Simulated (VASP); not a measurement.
# InAs: relaxation of the cell

InAs, F-43m (no. 216), 2 atoms in the cell. LDA; PAW potentials In_d, As (LDA set).

## Input

INCAR.step1:
```
SYSTEM = InAs
PREC = Accurate ; ENCUT = 430
EDIFF = 1E-8 ; ISMEAR = 0
SIGMA = 0.02 ; LREAL = .False.
LASPH = .True. ; ALGO = Normal
NELM = 120 ; LWAVE = .False.
LCHARG = .False. ; GGA = CA
IBRION = 2 ; ISIF = 3
NSW = 60 ; EDIFFG = -0.005
KPAR = 2
```

INCAR.step2, as INCAR.step1 but for:
```
- IBRION = 2
- EDIFFG = -0.005
+ IBRION = 1
+ EDIFFG = -0.001
```

KPOINTS:
```
k-points
0
Gamma
  9 9 9
```

POSCAR.step1:
```
InAs
1.0
    0.0000000000      3.0180000000      3.0180000000
    3.0180000000      0.0000000000      3.0180000000
    3.0180000000      3.0180000000      0.0000000000
In As
1 1
Direct
    0.0000000000      0.0000000000      0.0000000000
    0.7500000000      0.7500000000      0.7500000000
```

Commands (each step's output is kept before the next begins):
```
cat potpaw_LDA.64/In_d/POTCAR potpaw_LDA.64/As/POTCAR > POTCAR
cp INCAR.step1 INCAR
cp POSCAR.step1 POSCAR
mpirun -np 2 vasp_std > vasp.out
cp CONTCAR POSCAR
cp INCAR.step2 INCAR
mpirun -np 2 vasp_std > vasp.out
```

## Result

- Volume (A^3): 54.879
- Pressure left (GPa): 0.00
- Ionic steps: 4
- SCF steps in all: 43

Ionic steps:

| Step | Energy (eV) | Volume (A^3/atom) | Pressure (GPa) | SCF steps |
|---|---|---|---|---|
| 1 | -9.02815 | 27.4889 | -0.11 | 14 |
| 2 | -9.02818 | 27.4133 | 0.06 | 8 |
| 3 | -9.02818 | 27.4394 | 0.00 | 7 |
| 4 | -9.02818 | 27.4394 | -0.00 | 14 |

The volume after each pass is 27.4394, 27.4394 A^3/atom.

VASP 6.6.1 took 36 s on 2 cores (AMD EPYC 7R43 (Zen 3)), a shared host.
